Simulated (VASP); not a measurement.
# Tc3Mo (Pm-3m) in VASP: a series of runs

The runs below take Tc3Mo through relaxation of cell and atoms, single point, with PBEsol+D3(BJ), BLYP+D3(BJ), PBEsol.

Program: VASP 6.6.1. These are calculated values, not measurements. Logs are shortened: lines on timing, memory, paths and dates and some standing lists are left out, and cuts for length are marked.

## Step 1: The cell of the first run

Symmetry: Pm-3m, No. 221, cubic system. The conventional cell has a = 3.914 Å, b = 3.914 Å, c = 3.914 Å, α = 90.00°, β = 90.00°, γ = 90.00°. Tc (site symmetry 4/mmm) has 8 Tc at 2.77 Å and 4 Mo at 2.77 Å within 3.6 Å. Within 3.6 Å of Mo (site symmetry m-3m) lie 12 Tc at 2.77 Å.

## Step 2: Relaxation of cell and atoms, PBEsol+D3(BJ)

Contents of INCAR:

```
SYSTEM = Tc3Mo
  PREC = Accurate
  ENCUT = 500
  EDIFF = 1E-7
  ISMEAR = 1
  SIGMA = 0.1
  LREAL = .False.
  LASPH = .True.
  NELM = 120
  ALGO = Normal
  ISIF = 3
  LWAVE = .False.
  LCHARG = .False.
  GGA = PS
  IVDW = 12
  IBRION = 2
  NSW = 80
  EDIFFG = -0.005
  GGA_COMPAT = .False.
  NELMIN = 4
```

Contents of KPOINTS:

```
Automatic mesh
0
Gamma
  7 7 7
  0 0 0
```

Contents of POSCAR:

```
Tc3Mo
1.0
    3.9143190000      0.0000000000      0.0000000000
    0.0000000000      3.9143190000      0.0000000000
    0.0000000000      0.0000000000      3.9143190000
Tc Mo
3 1
Direct
    0.0000000000      0.5000000000      0.5000000000
    0.5000000000      0.0000000000      0.5000000000
    0.5000000000      0.5000000000      0.0000000000
    0.0000000000      0.0000000000      0.0000000000
```

Potentials or basis: VASP PAW PBE potentials, release 64 (Tc_pv, Mo_sv).

Started as:

```console
> cat potpaw_PBE.64/Tc_pv/POTCAR potpaw_PBE.64/Mo_sv/POTCAR > POTCAR
> mpirun -np 1 vasp_std > vasp.out
```

OUTCAR:

```text
SYSTEM = Tc3Mo
   PREC = Accurate
   ENCUT = 500
   EDIFF = 1E-7
   ISMEAR = 1
   LREAL = .False.
   LASPH = .True.
   NELM = 120
   ISIF = 3
   GGA = PS
   IVDW = 12
   IBRION = 2
   NSW = 80
   EDIFFG = -0.005
   NELMIN = 4
 IVDW          = 12

 ion  position               nearest neighbor table
   1  0.000  0.500  0.500-   2 2.77   3 2.77   4 2.77   3 2.77   4 2.77   2 2.77   4 2.77   4 2.77
                             2 2.77   3 2.77   3 2.77   2 2.77
   2  0.500  0.000  0.500-   1 2.77   3 2.77   4 2.77   3 2.77   4 2.77   1 2.77   3 2.77   3 2.77
                             1 2.77   4 2.77   4 2.77   1 2.77
   3  0.500  0.500  0.000-   1 2.77   2 2.77   4 2.77   1 2.77   2 2.77   2 2.77   4 2.77   2 2.77
                             1 2.77   4 2.77   1 2.77   4 2.77
   4  0.000  0.000  0.000-   1 2.77   2 2.77   3 2.77   1 2.77   2 2.77   1 2.77   3 2.77   1 2.77
                             2 2.77   3 2.77   2 2.77   3 2.77

  LATTYP: Found a simple cubic cell.
 ALAT       =     3.9143190000

  Lattice vectors:

 A1 = (   3.9143190000,   0.0000000000,   0.0000000000)
 A2 = (   0.0000000000,   3.9143190000,   0.0000000000)
 A3 = (   0.0000000000,   0.0000000000,   3.9143190000)

Analysis of symmetry for initial positions (statically):
=====================================================================
 Subroutine PRICEL returns:
 Original cell was already a primitive cell.

 Routine SETGRP: Setting up the symmetry group for a
 simple cubic supercell.

 Subroutine GETGRP returns: Found 48 space group operations
 (whereof 48 operations were pure point group operations)
 out of a pool of 48 trial point group operations.

The static configuration has the point symmetry O_h .

Analysis of symmetry for dynamics (positions and initial velocities):
=====================================================================
 Subroutine PRICEL returns:
 Original cell was already a primitive cell.

 Routine SETGRP: Setting up the symmetry group for a
 simple cubic supercell.

 Subroutine GETGRP returns: Found 48 space group operations
 (whereof 48 operations were pure point group operations)
 out of a pool of 48 trial point group operations.

The dynamic configuration has the point symmetry O_h .

 Subroutine INISYM returns: Found 48 space group operations
 (whereof 48 operations are pure point group operations),
 and found     1 'primitive' translations

----------------------------------------------------------------------------------------

                                     Primitive cell

  volume of cell :      59.9748

  direct lattice vectors                    reciprocal lattice vectors
     3.914319000  0.000000000  0.000000000     0.255472280  0.000000000  0.000000000
     0.000000000  3.914319000  0.000000000     0.000000000  0.255472280  0.000000000
     0.000000000  0.000000000  3.914319000     0.000000000  0.000000000  0.255472280

  length of vectors
     3.914319000  3.914319000  3.914319000     0.255472280  0.255472280  0.255472280

  position of ions in fractional coordinates (direct lattice)
     0.000000000  0.500000000  0.500000000
     0.500000000  0.000000000  0.500000000
     0.500000000  0.500000000  0.000000000
     0.000000000  0.000000000  0.000000000

  ion indices of the primitive-cell ions
   primitive index   ion index
                 1           1
                 2           2
                 3           3
                 4           4

----------------------------------------------------------------------------------------

 KPOINTS: Automatic mesh

Automatic generation of k-mesh.
 Grid dimensions read from file:
 generate k-points for:    7    7    7

 Generating k-lattice:

  Cartesian coordinates                     Fractional coordinates (reciprocal lattice)
     0.036496040  0.000000000  0.000000000     0.142857143  0.000000000  0.000000000
     0.000000000  0.036496040  0.000000000     0.000000000  0.142857143  0.000000000
     0.000000000  0.000000000  0.036496040     0.000000000  0.000000000  0.142857143

  Length of vectors
     0.036496040  0.036496040  0.036496040

  Shift w.r.t. Gamma in fractional coordinates (k-lattice)
     0.000000000  0.000000000  0.000000000

 Subroutine IBZKPT returns following result:
 ===========================================

 Found     20 irreducible k-points:

 Following reciprocal coordinates:
            Coordinates               Weight
  0.000000  0.000000  0.000000      1.000000
  0.142857  0.000000  0.000000      6.000000
  0.285714  0.000000  0.000000      6.000000
  0.428571  0.000000  0.000000      6.000000
  0.142857  0.142857  0.000000     12.000000
  0.285714  0.142857  0.000000     24.000000
[... 12 lines left out ...]
  0.428571  0.428571  0.285714     24.000000
  0.428571  0.428571  0.428571      8.000000
   k-points           NKPTS =     20   k-points in BZ     NKDIM =     20   number of bands    NBANDS=     31
   number of dos      NEDOS =    301   number of ions     NIONS =      4
   total plane-waves  NPLWV =  27000
   dimension x,y,z NGX =    30 NGY =   30 NGZ =   30
   dimension x,y,z NGXF=    60 NGYF=   60 NGZF=   60
   ions per type =               3   1
   NGX,Y,Z   is equivalent  to a cutoff of  12.74, 12.74, 12.74 a.u.
   NGXF,Y,Z  is equivalent  to a cutoff of  25.48, 25.48, 25.48 a.u.
 SYSTEM =  Tc3Mo
   PREC   = accura    normal or accurate (medium, high low for compatibility)
   ISTART =      0    job   : 0-new  1-cont  2-samecut
   ICHARG =      2    charge: 1-file 2-atom 10-const
   ISPIN  =      1    spin polarized calculation?
   LNONCOLLINEAR =      F non collinear calculations
   LSORBIT =      F    spin-orbit coupling
   LASPH  =      T    aspherical Exc in radial PAW
   ENCUT  =  500.0 eV  36.75 Ry    6.06 a.u.   7.14  7.14  7.14*2*pi/ulx,y,z
   NELM   =    120;   NELMIN=  4; NELMDL= -5     # of ELM steps
   EDIFF  = 0.1E-06   stopping-criterion for ELM
   LREAL  =      F    real-space projection
   EDIFFG = -.5E-02   stopping-criterion for IOM
   NSW    =     80    number of steps for IOM
   IBRION =      2    ionic relax: 0-MD 1-quasi-New 2-CG
   NFREE  =      1    steps in history (QN), initial steepest desc. (CG)
   ISIF   =      3    stress and relaxation
   ISYM   =      2    0-nonsym 1-usesym 2-fastsym
   POTIM  = 0.5000    time-step for ionic-motion
   TEBEG  =    0.0;   TEEND  =   0.0 temperature during run
   PSTRESS=    0.0 pullay stress
   NELECT =      53.0000    total number of electrons
   NUPDOWN=      -1.0000    fix difference up-down
   EMIN   =  10.00;   EMAX   =-10.00  energy-range for DOS
   EFERMI =   0.00;   METHOD = LEGACY
   ISMEAR =     1;   SIGMA  =   0.10  broadening in eV -4-tet -1-fermi 0-gaus
   EFERMI_NEDOS =   21; number of points for ismear=-14 and -15
   IALGO  =     38    algorithm
   IMIX   =      4    mixing-type and parameters
     AMIX     =   0.40;   BMIX     =  1.00
     AMIX_MAG =   1.60;   BMIX_MAG =  1.00
  volume/ion in A,a.u.               =      14.99       101.18
  Fermi-wavevector in a.u.,A,eV,Ry     =   1.571004  2.968767 33.579899  2.468053
  Thomas-Fermi vector in A             =   2.672653
   LORBIT       =      0    0 simple, 1 ext, 2 COOP (PROOUT), +10 PAW based schemes
   GGA     = PS    functional components
   LHFCALC =     F    Hartree Fock is set to
   AEXX    =    0.0000 exact exchange contribution
   IVDW    =    12    specifies the selected vdW correction
   LEPSILON=     F    determine dielectric tensor
   LRPA    =     F    only Hartree local field effects (RPA)
 conjugate gradient relaxation of ions
 non-spin polarized calculation
 Methfessel and Paxton  Order N= 1 SIGMA  =   0.10
  energy-cutoff  :      500.00
  volume of cell :       59.97
 maximum number of plane-waves:      1532
 NGX is ok and might be reduce to    30
   NGX = 15   NGY = 15   NGZ = 15

--------------------------------------- Ionic step        1  -------------------------------------------

 number of electron      52.9999980 magnetization

 Free energy of the ion-electron system (eV)
  ---------------------------------------------------
  ext. energy  EPLUGINS =         0.00000000
  ---------------------------------------------------
  free energy    TOTEN  =       -44.98230374 eV

  energy without entropy =      -44.97711505  energy(sigma->0) =      -44.98057418

------------------------ aborting loop because EDIFF is reached ----------------------------------------

 Edisp (eV)   -2.49244

 E8    (eV) :    -1.7223

  FORCE on cell =-STRESS in cart. coord.  units (eV):
  Direction    XX          YY          ZZ          XY          YZ          ZX
  --------------------------------------------------------------------------------------
  -------------------------------------------------------------------------------------
  Total      -6.77478    -6.77478    -6.77478     0.00000     0.00000     0.00000
  in kB    -180.98266  -180.98266  -180.98266     0.00000     0.00000     0.00000
  external pressure =     -180.98 kB  Pullay stress =        0.00 kB

 VOLUME and BASIS-vectors are now :
 -----------------------------------------------------------------------------
  energy-cutoff  :      500.00
  volume of cell :       59.97
      direct lattice vectors                 reciprocal lattice vectors
     3.914319000  0.000000000  0.000000000     0.255472280  0.000000000  0.000000000
     0.000000000  3.914319000  0.000000000     0.000000000  0.255472280  0.000000000
     0.000000000  0.000000000  3.914319000     0.000000000  0.000000000  0.255472280

 POSITION                                       TOTAL-FORCE (eV/Angst)
 -----------------------------------------------------------------------------------
      0.00000      1.95716      1.95716         0.000000      0.000000      0.000000
      1.95716      0.00000      1.95716         0.000000      0.000000      0.000000
      1.95716      1.95716      0.00000         0.000000      0.000000      0.000000
      0.00000      0.00000      0.00000         0.000000      0.000000      0.000000
 -----------------------------------------------------------------------------------
    total drift:                                0.000000      0.000000     -0.000000
[... 109 lines left out ...]
 VOLUME and BASIS-vectors are now :
 -----------------------------------------------------------------------------
  energy-cutoff  :      500.00
  volume of cell :       56.40
      direct lattice vectors                 reciprocal lattice vectors
     3.834951758  0.000000000  0.000000000     0.260759473 -0.000000000  0.000000000
     0.000000000  3.834951758 -0.000000000    -0.000000000  0.260759473 -0.000000000
    -0.000000000  0.000000000  3.834951758    -0.000000000  0.000000000  0.260759473

 POSITION                                       TOTAL-FORCE (eV/Angst)
 -----------------------------------------------------------------------------------
     -0.00000      1.91748      1.91748         0.000000     -0.000000      0.000000
      1.91748      0.00000      1.91748        -0.000000     -0.000000      0.000000
      1.91748      1.91748     -0.00000        -0.000000     -0.000000      0.000000
      0.00000      0.00000      0.00000        -0.000000      0.000000      0.000000
 -----------------------------------------------------------------------------------
    total drift:                                0.000000      0.000000     -0.000000

  FREE ENERGIE OF THE ION-ELECTRON SYSTEM (eV)
  ---------------------------------------------------
  free  energy   TOTEN  =       -47.6923425056 eV

  energy  without entropy=      -47.6883390868  energy(sigma->0) =      -47.69100803

--------------------------------------- Ionic step        5  -------------------------------------------

 number of electron      53.0000012 magnetization

 Free energy of the ion-electron system (eV)
  ---------------------------------------------------
  ext. energy  EPLUGINS =         0.00000000
  ---------------------------------------------------
  free energy    TOTEN  =       -45.03709900 eV

  energy without entropy =      -45.03311422  energy(sigma->0) =      -45.03577074

 E-fermi :  13.0905     XC(G=0): -14.0592

 val. band max:       13.0819339427   @ k =   0.2857   0.0000   0.0000
 cond. band min:      13.1029246566   @ k =   0.4286   0.2857   0.1429
 fundamental gap:      0.0209907139
 Fermi energy:        13.0904630002

 k-point     1 :       0.0000    0.0000    0.0000
  band No.  band energies     occupation
      1     -47.4360      2.00000
      2     -26.0884      2.00000
      3     -26.0884      2.00000
      4     -26.0884      2.00000
      5     -25.4648      2.00000
      6     -25.4648      2.00000
[... 23 lines left out ...]
     30      16.8218      0.00000
     31      16.8218      0.00000
[... 661 lines left out ...]
 VOLUME and BASIS-vectors are now :
 -----------------------------------------------------------------------------
  energy-cutoff  :      500.00
  volume of cell :       56.33
      direct lattice vectors                 reciprocal lattice vectors
     3.833364412  0.000000000  0.000000000     0.260867450 -0.000000000  0.000000000
     0.000000000  3.833364412 -0.000000000    -0.000000000  0.260867450 -0.000000000
    -0.000000000  0.000000000  3.833364412    -0.000000000  0.000000000  0.260867450

 POSITION                                       TOTAL-FORCE (eV/Angst)
 -----------------------------------------------------------------------------------
     -0.00000      1.91668      1.91668         0.000000      0.000000      0.000000
      1.91668      0.00000      1.91668        -0.000000      0.000000      0.000000
      1.91668      1.91668     -0.00000        -0.000000     -0.000000      0.000000
      0.00000      0.00000      0.00000        -0.000000     -0.000000      0.000000
 -----------------------------------------------------------------------------------
    total drift:                                0.000000      0.000000     -0.000000

  FREE ENERGIE OF THE ION-ELECTRON SYSTEM (eV)
  ---------------------------------------------------
  free  energy   TOTEN  =       -47.6924219004 eV

  energy  without entropy=      -47.6884371126  energy(sigma->0) =      -47.69109364

 reached required accuracy - stopping structural energy minimisation
```

Wall time 2.6 min (1 thread of Intel Xeon (Emerald Rapids), shared host); peak memory 0.2 GiB.

Results:

| Item | Value |
| --- | --- |
| Free energy | -47.6924 eV |
| Relaxed volume | 14.08 Å³/atom |
| Relaxed cell | a = 3.833 Å, b = 3.833 Å, c = 3.833 Å, α = 90.00°, β = 90.00°, γ = 90.00° |
| Space group after relaxing (to 0.1 Å) | Pm-3m (No. 221) |
| Pressure after relaxing | 0.0 GPa |
| Band gap on the k mesh | zero (an odd number of electrons rules out a gap without spin polarisation) |
| Dispersion energy per atom | -0.664 eV |

Final structure:
```
CELL_PARAMETERS angstrom
3.83336 0.00000 0.00000
0.00000 3.83336 0.00000
0.00000 0.00000 3.83336
ATOMIC_POSITIONS crystal
Tc 0.00000 0.50000 0.50000
Tc 0.50000 0.00000 0.50000
Tc 0.50000 0.50000 0.00000
Mo 0.00000 0.00000 0.00000
```

Caveat: the PAW data sets were made with another functional, which shifts forces and pressure a little.

[end of part 1 of 2]

The gap in the log of VASP goes by the Fermi energy; the results here count the filled bands.